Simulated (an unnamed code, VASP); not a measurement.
# Cross-check of CuI between VASP and the unnamed code

Wanted: the spread between two codes on one cell, functional and k mesh. The cell comes out of the VASP series on this material, whose earlier steps may have relaxed, scaled or displaced it; both programs get it as it stands.

Method: plane waves, with VASP 6.6.1 beside it; relaxation of cell and atoms at PBEsol with D3(BJ) and zone-centre phonons at LDA, DFT+U, in the unnamed code.

## (1) The structure

The structure is cubic, space group F-43m (No. 216). Conventional cell: a = 5.861 Å, b = 5.861 Å, c = 5.861 Å, α = 90.00°, β = 90.00°, γ = 90.00°. I has 4 Cu at 2.54 Å nearest. Nearest to Cu lie 4 I at 2.54 Å. Farther neighbours and most contacts between anions are not listed.

## (2) the unnamed code: relaxation of cell and atoms, PBEsol with D3(BJ)

The unnamed code runs on its default PAW (the set named soft_2) files.

The relaxed volume is the usual yardstick between codes: its relative difference is about their pressure difference at one cell divided by the bulk modulus.

Input file input.yaml:

```yaml
crystal:
  lattice:
    - [0.0, 2.9305574256, 2.9305574256]
    - [2.9305574256, 0.0, 2.9305574256]
    - [2.9305574256, 2.9305574256, 0.0]
  atoms:
    - { symbol: I, position: [0.0, 0.0, 0.0] }
    - { symbol: Cu, position: [0.75, 0.75, 0.75] }
hamiltonian:
  xc: pbesol
  pseudopotentials: { kind: paw }
  dispersion: d3bj
kpoints:
  mp_grid: { grid: [10, 10, 10] }
scf:
  occupations: { method: gaussian, width: 0.03 }
relax:
  f_tol: 0.01
  max_steps: 60
  cell: { stress_tol: 0.05 }
output:
  forces: true
  stress: true
```

Launch:

```
$ dft run input.yaml --threads 4 --pin off --max-ram 9216MiB --backend cpu --events-out ev --progress --plain --runs-dir out
```

Numbers of over 12 decimals in the logs are rounded to 6 here.

The log of the run:

```text
Engine: dft, aarch64-unknown-linux-gnu
Pseudopotentials: kind: paw
Pseudopotential: I, paw, valence charge 17, recommended cutoff 420 eV (normal), I.paw
Pseudopotential: Cu, paw, valence charge 19, recommended cutoff 420 eV (normal), Cu.paw
Functional definition: PBEsol
  exchange = pbesol_x
  correlation = pbesol_c
Crystal: 2 atoms, lattice volume = 50.336 Å³
Basis set: ecut = 420 eV, 941 PW (Γ), exchange–correlation on 60×60×60 points (8 copies of the dense FFT grid, shifted against one another)
Bands: 22, of which v1, the nominal top of the filled ones, is band 18 counted from 1 (17 counted from 0)
Symmetry: 24 space group operations
Space group: F-43m (ITA 216), of the structure as read, at distance tolerance 3.7e-5 Å
k-points: 47 of 1000 (time reversal used)
Non-local potential: I, projectors of the file, l = 0: 2, l = 1: 2, l = 2: 2, l = 3: 2
Non-local potential: Cu, projectors of the file, l = 0: 3, l = 1: 2, l = 2: 3, l = 3: 1
PAW form: soft (Blöchl's): semilocal exchange-correlation on the pseudo side does not see the compensation charge
PAW frozen core: I, regenerated for the run's functional, and the local potential with it (the file was generated under x = pbe(κ = 0.804, μ = 0.219515), c = pbe(β = 0.066725))
PAW frozen core: Cu, regenerated for the run's functional, and the local potential with it (the file was generated under x = pbe(κ = 0.804, μ = 0.219515), c = pbe(β = 0.066725))
PAW one-centre angular grid: I, 590 points (default); XC on 64 Gauss nodes
PAW one-centre angular grid: Cu, 590 points (default); XC on 64 Gauss nodes
Initial density: superposition of atomic densities (neutral atoms: chi_scale 0, normalization atom), corrected by the library's trained network
Initial wavefunctions: pseudopotential atomic-orbital guess
Functional: x = pbesol(κ = 0.804, μ = 0.123457), c = pbesol(β = 0.046)
SCF iter   1: F=—  HF=-14021.989570 eV  |F-HF|=—  |Δ(HF+E_count)|=         —  Δρ=9.40e-3  dr2=2.59e-2  ethr=1.77e-3  ⟨swp⟩=6.2  Hψ=5101  notcnv=0
preconditioner: auto → none  [insulator: Δε(μ)=1.202 eV  Ē_g=9.367 eV  σ=0.030 eV  W_gap=1.00  n_scr=14 (ndim 8)  ℏωp=22.2 eV  f_vac=0.149  D(μ)=0.00/eV (n_scr^D=0)  ε∞_Penn≈6.6]
SCF iter   2: F=—  HF=-14021.995048 eV  |F-HF|=—  |Δ(HF+E_count)|=   5.48e-3  Δρ=1.23e-2  dr2=4.95e-2  ethr=7.20e-5  ⟨swp⟩=2.7  Hψ=2494  notcnv=0
SCF iter   3: F=—  HF=-14021.982736 eV  |F-HF|=—  |Δ(HF+E_count)|=   1.23e-2  Δρ=1.81e-3  dr2=8.88e-4  ethr=7.20e-5  ⟨swp⟩=2.1  Hψ=1984  notcnv=0
SCF iter   4: F=—  HF=-14021.982666 eV  |F-HF|=—  |Δ(HF+E_count)|=   7.01e-5  Δρ=3.78e-4  dr2=3.59e-5  ethr=2.47e-6  ⟨swp⟩=2.0  Hψ=1597  notcnv=0
SCF iter   5: F=—  HF=-14021.982681 eV  |F-HF|=—  |Δ(HF+E_count)|=   1.57e-5  Δρ=4.16e-5  dr2=4.86e-7  ethr=9.98e-8  ⟨swp⟩=2.1  Hψ=1352  notcnv=0
SCF iter   6: F=-14021.982681 eV  HF=-14021.982681 eV  |F-HF|=4.05e-9  |Δ(HF+E_count)|=   2.85e-7  Δρ=7.20e-6  dr2=2.97e-8  ethr=2.78e-10  ⟨swp⟩=5.1  Hψ=4131  notcnv=0
SCF 1 converged in 6 iterations: F = -14021.982681 eV  dr2 = 2.97e-8
  greatest PAW one-centre occupation: 1.000 electrons in one spin orbital (limit 2), on the Cu atom at site 1 (counted from 0), in its partial waves of l = 0
relax step   1: F+E_penalty+E_count = -14021.98268120 eV  Δ(F+E_penalty+E_count) = +0.000e0 eV  max|allowed force component| = 5.089e-17 eV/Å  Δτ_max = 0.0000 Å  P = -0.032 GPa  Ω = 50.336 Å³  (6 SCF iters, dr2 threshold 1.00e-7 eV, accepted)
Initial density: handed on by an earlier stage of this run
Initial wavefunctions: pseudopotential atomic-orbital guess (no wavefunctions were taken with the density)
iter 1 solved again at ethr=5.33e-7 eV; its pass at ethr=3.10e-3 eV (dr2=1.92e-4 eV) is discarded
SCF iter   1: F=—  HF=-14021.982680 eV  |F-HF|=—  |Δ(HF+E_count)|=         —  Δρ=8.08e-6  dr2=3.73e-8  ethr=5.33e-7  ⟨swp⟩=3.2  Hψ=7669  notcnv=0
eigensolver tolerance schedule: the retry pair's looser diagonalisation over-reported the residual by 5143.14 of it (diagonalisation noise at 7.63 of the residual, at the tolerance the schedule requests for it); recorded, not acted on — ethr = c·dr2/N_el stays at c = 1.0e-1
preconditioner: auto → none  [insulator: Δε(μ)=1.289 eV  Ē_g=9.439 eV  σ=0.030 eV  W_gap=1.00  n_scr=14 (ndim 8)  ℏωp=22.2 eV  f_vac=0.136  D(μ)=0.00/eV (n_scr^D=0)  ε∞_Penn≈6.5]
SCF iter   2: F=—  HF=-14021.982681 eV  |F-HF|=—  |Δ(HF+E_count)|=   1.64e-6  Δρ=5.71e-6  dr2=9.32e-9  ethr=1.04e-10  ⟨swp⟩=3.1  Hψ=2222  notcnv=0
SCF iter   3: F=—  HF=-14021.982681 eV  |F-HF|=—  |Δ(HF+E_count)|=   1.15e-8  Δρ=1.14e-5  dr2=4.14e-8  ethr=2.59e-11  ⟨swp⟩=2.3  Hψ=1895  notcnv=0  recentre
SCF iter   4: F=—  HF=-14021.982681 eV  |F-HF|=—  |Δ(HF+E_count)|=   7.34e-9  Δρ=1.17e-6  dr2=4.60e-10  ethr=2.59e-11  ⟨swp⟩=2.0  Hψ=1833  notcnv=0
SCF iter   5: F=—  HF=-14021.982681 eV  |F-HF|=—  |Δ(HF+E_count)|=  8.62e-10  Δρ=4.22e-7  dr2=7.69e-11  ethr=1.28e-12  ⟨swp⟩=2.0  Hψ=1445  notcnv=0
SCF iter   6: F=-14021.982681 eV  HF=-14021.982681 eV  |F-HF|=0.00e0  |Δ(HF+E_count)|=  3.27e-11  Δρ=2.58e-8  dr2=4.59e-13  ethr=1.00e-12  ⟨swp⟩=6.0  Hψ=4544  notcnv=0
SCF 2 converged in 6 iterations: F = -14021.982681 eV  dr2 = 4.59e-13
relax step   2: F+E_penalty+E_count = -14021.98268121 eV  Δ(F+E_penalty+E_count) = -1.070e-8 eV  max|allowed force component| = 5.320e-17 eV/Å  Δτ_max = 0.0000 Å  P = -0.032 GPa  Ω = 50.336 Å³  stress off target by 3.25e-2 GPa  SCF on the basis re-selected at this cell (its energy is not comparable with the rows above)  (6 SCF iters)
basis re-selected at this cell: Δ(F+E_penalty+E_count) = -1.070e-8 eV, ΔP = -0.000 GPa vs the last step (what re-selecting the basis moved, of the pressure what is left beyond the Pulay correction that the steps carried, after the strain that the cell walked since its last selection, with what the two solves' SCF thresholds leave and, on support functions, any second-order correction that the steps lacked; it is no m [...]
SCF converged after 6 iterations
Free energy (F): -14021.982681 eV
Harris-Foulkes:  -14021.982681 eV  (|F-HF|=0.00e0)
Internal energy: -14021.982681 eV  (E = F + TS)
E sigma→0 (E₀):  -14021.982681 eV
Fermi energy:    10.203081 eV
--- Per-component energies (eV) ---
  E_band       = -828.996274
  E_kinetic    = 491.530317
  E_local      = -7378.528951  (includes V_loc(G=0)·N_el)
  E_nonlocal   = 315.632600
  E_hartree    = 3435.957502
  E_xc         = -214.881375
  E_vxc        = -242.194724  (∫ρ·V_xc dr)
  E_paw        = -6374.385307  (= ΣΔE_a)
  E_vpaw       = -887.350806  (= ΣTr[D̂ρ^β])
  E_aug_tail   = 0.000294  (compensation charges beyond the density's cutoff)
  E_ewald      = -4297.219835
  E_disp       = -0.706272  (pairwise vdW)
  E_core_change = 0.618344  (= ΣΔE_core)
  E_smearing   = -0.000000  (= −TS)
  E_closure    = -0.000000  (closes the sum)
  Σ components = -14021.982681   (vs F -14021.982681, Δ=0.00e0)
--- Forces (eV/Å), atoms counted from 1 ---
  atom   1  I     -0.00000000    -0.00000000    -0.00000000
  atom   2  Cu     0.00000000     0.00000000    -0.00000000
  max |Σ_I F_I| component: 9.83e-18 eV/Å
--- Stress (GPa, compression-positive) ---
       -0.032497      -0.000000       0.000000
        0.000000      -0.032497       0.000000
       -0.000000       0.000000      -0.032497
  P = ⅓ Tr σ = -0.0325 GPa (-0.325 kbar)
--- Relaxed structure (1 steps of the walk, 1 accepted, 1 SCFs on fresh bases) ---
  F+E_penalty+E_count = -14021.98268121 eV   max|allowed force component| = 5.320e-17 eV/Å   (the final SCF, on the basis selected at the relaxed cell)
  cell:  # Å, volume = 50.3362 Å³
    - [0.0, 2.9305574256, 2.9305574256]
    - [2.9305574256, 0.0, 2.9305574256]
    - [2.9305574256, 2.9305574256, 0.0]
  atoms:
    - { symbol: I, position: [0.0, 0.0, 0.0] }
    - { symbol: Cu, position: [0.75, 0.75, 0.75] }
```

It took 3.2 s on 4 threads of Arm Neoverse V1, shared host; peak memory 0.42 GiB; 11 s of CPU time.

## (3) VASP: relaxation of cell and atoms, PBEsol with D3(BJ)

The same cell, functional, mesh and smearing now go to VASP, with its own data sets and cutoff.

Lines of VASP's logs that name or quote its potential files are left out.

Input file INCAR:

```
SYSTEM = CuI
PREC = Accurate
ENCUT = 450
EDIFF = 1E-07
NELM = 100
ISMEAR = 0
SIGMA = 0.03
LREAL = .FALSE.
ALGO = Normal
GGA = PS
IVDW = 12
NBANDS = 15
LASPH = .TRUE.
LORBIT = 11
LWAVE = .FALSE.
LCHARG = .FALSE.
KPAR = 4
IBRION = 2
NSW = 50
ISIF = 3
EDIFFG = -0.002
```

Input file POSCAR:

```
CuI
1.0
    0.0000000000      2.9305574256      2.9305574256
    2.9305574256      0.0000000000      2.9305574256
    2.9305574256      2.9305574256      0.0000000000
I Cu
1 1
Direct
    0.0000000000      0.0000000000      0.0000000000
    0.7500000000      0.7500000000      0.7500000000
```

Input file KPOINTS:

```
Automatic mesh
0
Gamma
10 10 10
0 0 0
```

PAW data sets: I and Cu (PBE family, release 64).

Launch:

```
$ mpirun -np 4 vasp_std
```

The log of the run:

```text
[banner, memory and clock lines left out]
running    4 mpi-ranks, on    1 nodes
 distrk:  each k-point on    1 cores,    4 groups
 distr:  one band on    1 cores,    1 groups

 POSCAR found type information on POSCAR I Cu
 POSCAR found :  2 types and       2 ions
|                                                                             |
|               ----> ADVICE to this user running VASP <----                  |
|                                                                             |
|     You enforced a specific xc type in the INCAR file but a different       |
|     [... a line on the potential file left out ...]
|     I HOPE YOU KNOW WHAT YOU ARE DOING!                                     |
|                                                                             |

 LDA part: xc-table for (Slater+PW92), standard interpolation
 POSCAR, INCAR and KPOINTS ok, starting setup
 FFT: planning ... GRIDC
 FFT: planning ... GRID_SOFT
 FFT: planning ... GRID
 WAVECAR not read
 entering main loop
       N       E                     dE             d eps       ncg     rms          rms(c)
DAV:   1     0.904686015194E+02    0.90469E+02   -0.69913E+03  1417   0.117E+03
DAV:   2    -0.920082215792E+00   -0.91389E+02   -0.83663E+02  1494   0.232E+02
DAV:   3    -0.652325172532E+01   -0.56032E+01   -0.55165E+01  1879   0.622E+01
DAV:   4    -0.667445310733E+01   -0.15120E+00   -0.15115E+00  1615   0.966E+00
DAV:   5    -0.668240950243E+01   -0.79564E-02   -0.79563E-02  2182   0.249E+00    0.671E+00
DAV:   6    -0.658233828656E+01    0.10007E+00   -0.49541E+00  1438   0.635E+01    0.433E+00
DAV:   7    -0.630856404566E+01    0.27377E+00   -0.11431E+00  1585   0.388E+01    0.189E+00
DAV:   8    -0.630971769545E+01   -0.11536E-02   -0.73781E-02  2155   0.508E+00    0.700E-01
DAV:   9    -0.630458710880E+01    0.51306E-02   -0.17969E-02  1779   0.402E+00    0.254E-01
DAV:  10    -0.630469284236E+01   -0.10573E-03   -0.85287E-04  1760   0.235E-01    0.202E-01
DAV:  11    -0.630459251151E+01    0.10033E-03   -0.29943E-04  1889   0.573E-01    0.422E-02
DAV:  12    -0.630459968073E+01   -0.71692E-05   -0.14790E-04  2290   0.264E-01    0.442E-02
DAV:  13    -0.630460030944E+01   -0.62870E-06   -0.75392E-06  1606   0.191E-02    0.407E-02
DAV:  14    -0.630459951673E+01    0.79270E-06   -0.16246E-06  2212   0.225E-02    0.752E-03
DAV:  15    -0.630459892166E+01    0.59507E-06   -0.15574E-06  2270   0.374E-02    0.120E-02
DAV:  16    -0.630459864367E+01    0.27799E-06   -0.39040E-07  1709   0.142E-02    0.306E-03
DAV:  17    -0.630459863951E+01    0.41598E-08   -0.39686E-08   936   0.568E-03
   1 F= -.70106716E+01 E0= -.70106716E+01  d E =-.701067E+01
 curvature:   0.00 expect dE= 0.000E+00 dE for cont linesearch  0.000E+00
 trial: gam= 0.00000 g(F)=  0.203E-45 g(S)=  0.432E-04 ort = 0.000E+00 (trialstep = 0.100E+01)
 search vector abs. value=  0.432E-04
 bond charge predicted
       N       E                     dE             d eps       ncg     rms          rms(c)
DAV:   1    -0.630425813302E+01    0.34051E-03   -0.12673E-02  1410   0.266E+00    0.234E-01
DAV:   2    -0.630377307431E+01    0.48506E-03   -0.75707E-03  1410   0.276E+00    0.104E-01
DAV:   3    -0.630341111809E+01    0.36196E-03   -0.15682E-03  1410   0.135E+00    0.410E-02
DAV:   4    -0.630338279841E+01    0.28320E-04   -0.89389E-05  1727   0.841E-02    0.145E-02
DAV:   5    -0.630338142237E+01    0.13760E-05   -0.33640E-06  2031   0.425E-02    0.129E-02
DAV:   6    -0.630338073254E+01    0.68983E-06   -0.68251E-07  2220   0.969E-03    0.521E-03
DAV:   7    -0.630338054690E+01    0.18565E-06   -0.25579E-07  1459   0.199E-02    0.952E-04
DAV:   8    -0.630338054497E+01    0.19268E-08   -0.12259E-07  1023   0.226E-03
   2 F= -.70106815E+01 E0= -.70106815E+01  d E =-.995127E-05
 trial-energy change:   -0.000010  1 .order   -0.000012   -0.000043    0.000019
 step:   0.6471(harm=  0.6959)  dis= 0.00000  next Energy=    -7.010685 (dE=-0.134E-04)
 bond charge predicted
       N       E                     dE             d eps       ncg     rms          rms(c)
DAV:   1    -0.630392666470E+01   -0.54612E-03   -0.15796E-03  1431   0.939E-01    0.819E-02
DAV:   2    -0.630386465678E+01    0.62008E-04   -0.92198E-04  1424   0.972E-01    0.360E-02
DAV:   3    -0.630382127820E+01    0.43379E-04   -0.19120E-04  1445   0.468E-01    0.146E-02
DAV:   4    -0.630381756518E+01    0.37130E-05   -0.11274E-05  1819   0.328E-02    0.507E-03
DAV:   5    -0.630381735543E+01    0.20975E-06   -0.36042E-07  1862   0.132E-02    0.445E-03
DAV:   6    -0.630381723227E+01    0.12316E-06   -0.51800E-08   852   0.434E-03    0.141E-03
DAV:   7    -0.630381721194E+01    0.20328E-07   -0.38727E-08   775   0.509E-03
   3 F= -.70106844E+01 E0= -.70106844E+01  d E =-.128592E-04
 curvature:  -0.34 expect dE=-0.158E-09 dE for cont linesearch -0.158E-09
 trial: gam=-0.00327 g(F)=  0.172E-46 g(S)=  0.466E-09 ort = 0.142E-06 (trialstep = 0.929E+00)
 search vector abs. value=  0.100E-09
 reached required accuracy - stopping structural energy minimisation
```

From OUTCAR (step 3):

```text
ion  position               nearest neighbor table
   1  0.000  0.000  0.000-   2 2.54   2 2.54   2 2.54   2 2.54
   2  0.750  0.750  0.750-   1 2.54   1 2.54   1 2.54   1 2.54

  LATTYP: Found a face centered cubic cell.
 ALAT       =     5.8611148512

 Subroutine GETGRP returns: Found 24 space group operations
 (whereof 24 operations were pure point group operations)

The static configuration has the point symmetry T_d .

 Found     47 irreducible k-points:

   k-points           NKPTS =     47   k-points in BZ     NKDIM =     47   number of bands    NBANDS=     15

   dimension x,y,z NGX =    30 NGY =   30 NGZ =   30
   dimension x,y,z NGXF=    60 NGYF=   60 NGZF=   60

   ENCUT  =  450.0 eV  33.07 Ry    5.75 a.u.   7.17  7.17  7.17*2*pi/ulx,y,z

   NELECT =      18.0000    total number of electrons

 k-points in reciprocal lattice and weights: Automatic mesh
   0.00000000  0.00000000  0.00000000       0.001
   0.10000000  0.00000000  0.00000000       0.008
   0.20000000  0.00000000  0.00000000       0.008
   0.30000000  0.00000000  0.00000000       0.008
   0.40000000  0.00000000  0.00000000       0.008
   0.50000000  0.00000000  0.00000000       0.004
   0.10000000  0.10000000  0.00000000       0.006
   0.20000000  0.10000000  0.00000000       0.024
   0.30000000  0.10000000  0.00000000       0.024
[...]
-0.30000000  0.40000000  0.20000000       0.024
  -0.30000000  0.50000000  0.20000000       0.012

 Edisp (eV)   -0.70730

 average (electrostatic) potential at core
       1 -91.3254       2 -65.0034

 E-fermi :   5.5862

 k-point     1 :       0.0000    0.0000    0.0000
  band No.  band energies     occupation
    ...
      5       3.1148      2.00000
      6       3.1148      2.00000
      7       5.4559      2.00000
      8       5.4559      2.00000
      9       5.4559      2.00000
     10       6.7734      0.00000
     11      10.1638      0.00000
     12      10.1638      0.00000
     13      10.1638      0.00000
     14      13.6270      0.00000
    ...

 k-point     2 :       0.1000    0.0000    0.0000
  band No.  band energies     occupation
    ...
      5       3.1090      2.00000
      6       3.1090      2.00000
      7       4.8864      2.00000
      8       5.3565      2.00000
      9       5.3565      2.00000
     10       7.3322      0.00000
     11      10.1080      0.00000
     12      10.3340      0.00000
     13      10.3340      0.00000
     14      14.1992      0.00000
    ...

 k-point     3 :       0.2000    0.0000    0.0000
  band No.  band energies     occupation
    ...
      5       3.1009      2.00000
      6       3.1009      2.00000
      7       4.1394      2.00000
      8       5.1183      2.00000
      9       5.1183      2.00000
     10       7.7978      0.00000
     11      10.5526      0.00000
     12      10.6720      0.00000
     13      10.6720      0.00000
     14      14.1412      0.00000
    ...

 Edisp (eV)   -0.70687

  Total      -0.00008    -0.00008    -0.00008     0.00000     0.00000    -0.00000
  in kB      -0.00256    -0.00256    -0.00256     0.00000     0.00000    -0.00000
  external pressure =       -0.00 kB  Pullay stress =        0.00 kB

  energy-cutoff  :      450.00
  volume of cell :       50.28
      direct lattice vectors                 reciprocal lattice vectors
     0.000000000  2.929439681  2.929439681    -0.170681104  0.170681104  0.170681104
     2.929439681 -0.000000000  2.929439681     0.170681104 -0.170681104  0.170681104
     2.929439681  2.929439681  0.000000000     0.170681104  0.170681104 -0.170681104

 POSITION                                       TOTAL-FORCE (eV/Angst)
 -----------------------------------------------------------------------------------
      0.00000      0.00000      0.00000        -0.000000     -0.000000      0.000000
      4.39416      4.39416      4.39416         0.000000      0.000000     -0.000000
 -----------------------------------------------------------------------------------
    total drift:                               -0.000001     -0.000001     -0.000001

  FREE ENERGIE OF THE ION-ELECTRON SYSTEM (eV)
  ---------------------------------------------------
  free  energy   TOTEN  =        -7.0106844189 eV

  energy  without entropy=       -7.0106844189  energy(sigma->0) =       -7.01068442

 reached required accuracy - stopping structural energy minimisation

 total charge
# of ion       s       p       d       tot
------------------------------------------
    1        1.488   2.771   0.071   4.331
    2        0.367   0.331   9.319  10.018
--------------------------------------------------
tot          1.856   3.103   9.390  14.349

[... 3 further parts left out ...]
```

(Continued in part 2 of 2.)

[Lines on the potential files, build, host, timing and source positions are cut from VASP's logs without a mark.]

[Logs are printed without paths, hosts, clocks, repeated set-up lines and the standing remarks that a program may print on its own settings, such as how far it seeks lower states.]

[Hosts, paths, dates, database ids (printed as entryN), source tags and the programs' standing remarks are cut or masked in the printed files.]
